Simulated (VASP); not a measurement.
# TlS (Pm-3m) in VASP: a series of runs

The runs below take TlS through single point, relaxation of cell and atoms, with PBEsol+D4.

Program: VASP 6.6.1. These are calculated values, not measurements. Logs are shortened: lines on timing, memory, paths and dates and some standing lists are left out, and cuts for length are marked.

**1. The cell of the first run**

The structure is cubic, space group Pm-3m (No. 221). The conventional cell has a = 3.266 Å, b = 3.266 Å, c = 3.266 Å, α = 90.00°, β = 90.00°, γ = 90.00°. Within 3.7 Å of Tl (site symmetry m-3m) lie 8 S at 2.83 Å and 6 Tl at 3.27 Å. S (site symmetry m-3m) has 8 Tl at 2.83 Å and 6 S at 3.27 Å within 3.7 Å.

**2. Single point, PBEsol+D4**

Input file INCAR:

```
SYSTEM = TlS
PREC = Accurate
ENCUT = 500
EDIFF = 1E-6
ISMEAR = -1
SIGMA = 0.1
LREAL = .FALSE.
LASPH = .TRUE.
NELM = 120
ALGO = Normal
ISIF = 2
LWAVE = .FALSE.
LCHARG = .FALSE.
GGA = PS
IVDW = 13
NBANDS = 16
GGA_COMPAT = .FALSE.
```

Input file KPOINTS:

```
Automatic mesh
0
G
  7 7 7
  0 0 0
```

Input file POSCAR:

```
TlS
1.0
    3.2662531786      0.0000000000      0.0000000000
    0.0000000000      3.2662531786      0.0000000000
    0.0000000000      0.0000000000      3.2662531786
Tl S
1 1
Direct
    0.5000000000      0.5000000000      0.5000000000
    0.0000000000      0.0000000000      0.0000000000
```

Potentials or basis: VASP PAW PBE potentials, release 64 (Tl_d, S).

Launch:

```bash
$ cat potpaw_PBE.64/Tl_d/POTCAR potpaw_PBE.64/S/POTCAR > POTCAR
$ mpirun -np 1 vasp_std > vasp.out
```

OUTCAR:

```text
SYSTEM = TlS
   PREC = Accurate
   ENCUT = 500
   EDIFF = 1E-6
   ISMEAR = -1
   LREAL = .FALSE.
   LASPH = .TRUE.
   NELM = 120
   ISIF = 2
   GGA = PS
   IVDW = 13

 ion  position               nearest neighbor table
   1  0.500  0.500  0.500-   2 2.83   2 2.83   2 2.83   2 2.83   2 2.83   2 2.83   2 2.83   2 2.83

   2  0.000  0.000  0.000-   1 2.83   1 2.83   1 2.83   1 2.83   1 2.83   1 2.83   1 2.83   1 2.83

  LATTYP: Found a simple cubic cell.
 ALAT       =     3.2662531786

  Lattice vectors:

 A1 = (   3.2662531786,   0.0000000000,   0.0000000000)
 A2 = (   0.0000000000,   3.2662531786,   0.0000000000)
 A3 = (   0.0000000000,   0.0000000000,   3.2662531786)

Analysis of symmetry for initial positions (statically):
=====================================================================
 Subroutine PRICEL returns:
 Original cell was already a primitive cell.

 Routine SETGRP: Setting up the symmetry group for a
 simple cubic supercell.

 Subroutine GETGRP returns: Found 48 space group operations
 (whereof 48 operations were pure point group operations)
 out of a pool of 48 trial point group operations.

The static configuration has the point symmetry O_h .

Analysis of symmetry for dynamics (positions and initial velocities):
=====================================================================
 Subroutine PRICEL returns:
 Original cell was already a primitive cell.

 Routine SETGRP: Setting up the symmetry group for a
 simple cubic supercell.

 Subroutine GETGRP returns: Found 48 space group operations
 (whereof 48 operations were pure point group operations)
 out of a pool of 48 trial point group operations.

The dynamic configuration has the point symmetry O_h .

 Subroutine INISYM returns: Found 48 space group operations
 (whereof 48 operations are pure point group operations),
 and found     1 'primitive' translations

----------------------------------------------------------------------------------------

                                     Primitive cell

  volume of cell :      34.8457

  direct lattice vectors                    reciprocal lattice vectors
     3.266253179  0.000000000  0.000000000     0.306161202  0.000000000  0.000000000
     0.000000000  3.266253179  0.000000000     0.000000000  0.306161202  0.000000000
     0.000000000  0.000000000  3.266253179     0.000000000  0.000000000  0.306161202

  length of vectors
     3.266253179  3.266253179  3.266253179     0.306161202  0.306161202  0.306161202

  position of ions in fractional coordinates (direct lattice)
     0.500000000  0.500000000  0.500000000
     0.000000000  0.000000000  0.000000000

  ion indices of the primitive-cell ions
   primitive index   ion index
                 1           1
                 2           2

----------------------------------------------------------------------------------------

 KPOINTS: Automatic mesh

Automatic generation of k-mesh.
 Grid dimensions read from file:
 generate k-points for:    7    7    7

 Generating k-lattice:

  Cartesian coordinates                     Fractional coordinates (reciprocal lattice)
     0.043737315  0.000000000  0.000000000     0.142857143  0.000000000  0.000000000
     0.000000000  0.043737315  0.000000000     0.000000000  0.142857143  0.000000000
     0.000000000  0.000000000  0.043737315     0.000000000  0.000000000  0.142857143

  Length of vectors
     0.043737315  0.043737315  0.043737315

  Shift w.r.t. Gamma in fractional coordinates (k-lattice)
     0.000000000  0.000000000  0.000000000

 Subroutine IBZKPT returns following result:
 ===========================================

 Found     20 irreducible k-points:

 Following reciprocal coordinates:
            Coordinates               Weight
  0.000000  0.000000  0.000000      1.000000
  0.142857  0.000000  0.000000      6.000000
  0.285714  0.000000  0.000000      6.000000
  0.428571  0.000000  0.000000      6.000000
  0.142857  0.142857  0.000000     12.000000
  0.285714  0.142857  0.000000     24.000000
[... 12 lines left out ...]
  0.428571  0.428571  0.285714     24.000000
  0.428571  0.428571  0.428571      8.000000
   k-points           NKPTS =     20   k-points in BZ     NKDIM =     20   number of bands    NBANDS=     16
   number of dos      NEDOS =    301   number of ions     NIONS =      2
   total plane-waves  NPLWV =  13824
   dimension x,y,z NGX =    24 NGY =   24 NGZ =   24
   dimension x,y,z NGXF=    48 NGYF=   48 NGZF=   48
   ions per type =               1   1
   NGX,Y,Z   is equivalent  to a cutoff of  12.22, 12.22, 12.22 a.u.
   NGXF,Y,Z  is equivalent  to a cutoff of  24.43, 24.43, 24.43 a.u.
 SYSTEM =  TlS
   PREC   = accura    normal or accurate (medium, high low for compatibility)
   ISTART =      0    job   : 0-new  1-cont  2-samecut
   ICHARG =      2    charge: 1-file 2-atom 10-const
   ISPIN  =      1    spin polarized calculation?
   LNONCOLLINEAR =      F non collinear calculations
   LSORBIT =      F    spin-orbit coupling
   LASPH  =      T    aspherical Exc in radial PAW
   ENCUT  =  500.0 eV  36.75 Ry    6.06 a.u.   5.96  5.96  5.96*2*pi/ulx,y,z
   NELM   =    120;   NELMIN=  2; NELMDL= -5     # of ELM steps
   EDIFF  = 0.1E-05   stopping-criterion for ELM
   LREAL  =      F    real-space projection
   EDIFFG = 0.1E-04   stopping-criterion for IOM
   NSW    =      0    number of steps for IOM
   IBRION =     -1    ionic relax: 0-MD 1-quasi-New 2-CG
   NFREE  =      0    steps in history (QN), initial steepest desc. (CG)
   ISIF   =      2    stress and relaxation
   ISYM   =      2    0-nonsym 1-usesym 2-fastsym
   POTIM  = 0.5000    time-step for ionic-motion
   TEBEG  =    0.0;   TEEND  =   0.0 temperature during run
   PSTRESS=    0.0 pullay stress
   NELECT =      19.0000    total number of electrons
   NUPDOWN=      -1.0000    fix difference up-down
   EMIN   =  10.00;   EMAX   =-10.00  energy-range for DOS
   EFERMI =   0.00;   METHOD = LEGACY
   ISMEAR =    -1;   SIGMA  =   0.10  broadening in eV -4-tet -1-fermi 0-gaus
   EFERMI_NEDOS =   21; number of points for ismear=-14 and -15
   IALGO  =     38    algorithm
   IMIX   =      4    mixing-type and parameters
     AMIX     =   0.40;   BMIX     =  1.00
     AMIX_MAG =   1.60;   BMIX_MAG =  1.00
  volume/ion in A,a.u.               =      17.42       117.58
  Fermi-wavevector in a.u.,A,eV,Ry     =   1.337446  2.527406 24.337574  1.788761
  Thomas-Fermi vector in A             =   2.465994
   LORBIT       =      0    0 simple, 1 ext, 2 COOP (PROOUT), +10 PAW based schemes
   GGA     = PS    functional components
   LHFCALC =     F    Hartree Fock is set to
   AEXX    =    0.0000 exact exchange contribution
   IVDW    =    13    specifies the selected vdW correction
   LEPSILON=     F    determine dielectric tensor
   LRPA    =     F    only Hartree local field effects (RPA)
 non-spin polarized calculation
  energy-cutoff  :      500.00
  volume of cell :       34.85
 maximum number of plane-waves:       903
 NGX is ok and might be reduce to    24
   NGX = 11   NGY = 11   NGZ = 11

 number of electron      18.9999988 magnetization

 Free energy of the ion-electron system (eV)
  ---------------------------------------------------
  ext. energy  EPLUGINS =         0.00000000
  ---------------------------------------------------
  free energy    TOTEN  =        -6.58428643 eV

  energy without entropy =       -6.57148457  energy(sigma->0) =       -6.57788550

 E-fermi :   9.2757     XC(G=0): -11.9307

 val. band max:        8.9790974744   @ k =   0.4286   0.0000   0.0000
 cond. band min:       9.3241122839   @ k =   0.2857   0.2857   0.2857
 fundamental gap:      0.3450148094
 Fermi energy:         9.2757051980

 k-point     1 :       0.0000    0.0000    0.0000
  band No.  band energies     occupation
      1      -5.9209      2.00000
      2      -2.4665      2.00000
      3      -2.4665      2.00000
      4      -1.5662      2.00000
      5      -1.5662      2.00000
      6      -1.5662      2.00000
[... 8 lines left out ...]
     15      20.7326      0.00000
     16      23.9815      0.00000

 k-point     2 :       0.1429    0.0000    0.0000
  band No.  band energies     occupation
      1      -5.6797      2.00000
      2      -2.4487      2.00000
      3      -2.3679      2.00000
      4      -1.6442      2.00000
      5      -1.6442      2.00000
      6      -1.5587      2.00000
[... 8 lines left out ...]
     15      19.7752      0.00000
     16      23.7986      0.00000

 k-point     3 :       0.2857    0.0000    0.0000
  band No.  band energies     occupation
      1      -5.0150      2.00000
      2      -2.4086      2.00000
      3      -2.1920      2.00000
      4      -1.8111      2.00000
      5      -1.8111      2.00000
      6      -1.5415      2.00000
[... 8 lines left out ...]
     15      20.9638      0.00000
     16      23.1022      0.00000

 k-point     4 :       0.4286    0.0000    0.0000
  band No.  band energies     occupation
      1      -4.2160      2.00000
      2      -2.3761      2.00000
      3      -2.2370      2.00000
      4      -1.9376      2.00000
      5      -1.9376      2.00000
      6      -1.5277      2.00000
[... 8 lines left out ...]
     15      22.2676      0.00000
     16      23.1342      0.00000

 k-point     5 :       0.1429    0.1429    0.0000
  band No.  band energies     occupation
      1      -5.4563      2.00000
      2      -2.3955      2.00000
      3      -2.2977      2.00000
      4      -1.7106      2.00000
      5      -1.6501      2.00000
      6      -1.6159      2.00000
[... 8 lines left out ...]
     15      20.5113      0.00000
     16      22.4861      0.00000

 k-point     6 :       0.2857    0.1429    0.0000
  band No.  band energies     occupation
      1      -4.8613      2.00000
      2      -2.3502      2.00000
      3      -2.1199      2.00000
      4      -1.7952      2.00000
      5      -1.7915      2.00000
      6      -1.6056      2.00000
[... 8 lines left out ...]
     15      21.2085      0.00000
     16      22.2339      0.00000

 k-point     7 :       0.4286    0.1429    0.0000
  band No.  band energies     occupation
      1      -4.2191      2.00000
      2      -2.3247      2.00000
      3      -2.0997      2.00000
      4      -1.9150      2.00000
      5      -1.7304      2.00000
      6      -1.5875      2.00000
[... 8 lines left out ...]
     15      22.3700      0.00000
     16      23.1121      0.00000

 k-point     8 :       0.2857    0.2857    0.0000
  band No.  band energies     occupation
      1      -4.5133      2.00000
      2      -2.3029      2.00000
      3      -1.8403      2.00000
      4      -1.7768      2.00000
      5      -1.7271      2.00000
      6      -1.6448      2.00000
[... 8 lines left out ...]
     15      21.2128      0.00000
     16      21.5813      0.00000

 k-point     9 :       0.4286    0.2857    0.0000
  band No.  band energies     occupation
      1      -4.2493      2.00000
      2      -2.2543      2.00000
      3      -1.8637      2.00000
      4      -1.7181      2.00000
      5      -1.6671      2.00000
      6      -1.2010      2.00000
[... 8 lines left out ...]
     15      21.2330      0.00000
     16      23.4407      0.00000
[... 96 lines left out ...]
 k-point    15 :       0.4286    0.2857    0.1429
  band No.  band energies     occupation
      1      -4.1293      2.00000
      2      -2.1129      2.00000
      3      -2.0372      2.00000
      4      -1.8698      2.00000
      5      -1.6077      2.00000
      6      -1.0327      2.00000
[... 8 lines left out ...]
     15      21.3769      0.00000
     16      22.2367      0.00000

 k-point    16 :       0.4286    0.4286    0.1429
  band No.  band energies     occupation
      1      -4.1172      2.00000
      2      -2.0450      2.00000
      3      -1.9754      2.00000
      4      -1.9728      2.00000
      5      -1.3317      2.00000
      6      -0.5604      2.00000
[... 8 lines left out ...]
     15      22.3388      0.00000
     16      22.3867      0.00000

 k-point    17 :       0.2857    0.2857    0.2857
  band No.  band energies     occupation
      1      -4.0877      2.00000
      2      -2.1230      2.00000
      3      -2.1230      2.00000
      4      -1.7586      2.00000
      5      -1.7586      2.00000
      6      -1.1281      2.00000
[... 8 lines left out ...]
     15      20.5635      0.00000
     16      22.0615      0.00000

 k-point    18 :       0.4286    0.2857    0.2857
  band No.  band energies     occupation
      1      -3.8518      2.00000
      2      -2.2879      2.00000
      3      -2.1205      2.00000
      4      -1.7453      2.00000
      5      -1.5165      2.00000
      6      -0.8713      2.00000
[... 8 lines left out ...]
     15      21.8794      0.00000
     16      23.5365      0.00000

 k-point    19 :       0.4286    0.4286    0.2857
  band No.  band energies     occupation
      1      -3.6449      2.00000
      2      -2.3113      2.00000
      3      -2.2742      2.00000
      4      -1.6261      2.00000
      5      -1.3167      2.00000
      6      -0.8988      2.00000
[... 8 lines left out ...]
     15      24.4117      0.00000
     16      24.7061      0.00000

 k-point    20 :       0.4286    0.4286    0.4286
  band No.  band energies     occupation
      1      -3.0801      2.00000
      2      -2.4820      2.00000
      3      -2.4820      2.00000
      4      -1.4537      2.00000
      5      -1.3072      2.00000
      6      -1.3072      2.00000
[... 8 lines left out ...]
     15      25.3572      0.00000
     16      26.2886      0.00000

------------------------ aborting loop because EDIFF is reached ----------------------------------------

  DFT-D4 for vdW energy calculation

  Edisp (eV):   -0.57514

  FORCE on cell =-STRESS in cart. coord.  units (eV):
  Direction    XX          YY          ZZ          XY          YZ          ZX
  --------------------------------------------------------------------------------------
  -------------------------------------------------------------------------------------
  Total       4.34853     4.34853     4.34853     0.00000     0.00000    -0.00000
  in kB     199.94169   199.94169   199.94169     0.00000     0.00000    -0.00000
  external pressure =      199.94 kB  Pullay stress =        0.00 kB

 VOLUME and BASIS-vectors are now :
 -----------------------------------------------------------------------------
  energy-cutoff  :      500.00
  volume of cell :       34.85
      direct lattice vectors                 reciprocal lattice vectors
     3.266253179  0.000000000  0.000000000     0.306161202  0.000000000  0.000000000
     0.000000000  3.266253179  0.000000000     0.000000000  0.306161202  0.000000000
     0.000000000  0.000000000  3.266253179     0.000000000  0.000000000  0.306161202

 POSITION                                       TOTAL-FORCE (eV/Angst)
 -----------------------------------------------------------------------------------
      1.63313      1.63313      1.63313         0.000000      0.000000      0.000000
      0.00000      0.00000      0.00000         0.000000      0.000000      0.000000
 -----------------------------------------------------------------------------------
    total drift:                                0.000000     -0.000000     -0.000000

  FREE ENERGIE OF THE ION-ELECTRON SYSTEM (eV)
  ---------------------------------------------------
  free  energy   TOTEN  =        -7.1594259706 eV

  energy  without entropy=       -7.1466241040  energy(sigma->0) =       -7.15302504
```

Wall time 3.5 s (1 thread of Intel Xeon 6975P-C (Granite Rapids), shared host); peak memory 0.14 GiB.

Results:

| Property | Result |
| --- | --- |
| Free energy | -7.1594 eV |
| Pressure | 20.0 GPa |
| Dispersion energy per atom | -0.288 eV |

Caveat: the PAW data sets were made with another functional, which shifts forces and pressure a little; spin-orbit coupling is left out, which moves the levels of the heavy elements; pairwise dispersion overbinds metals, which lowers pressure and volume.

(Continued in part 2 of 2.)
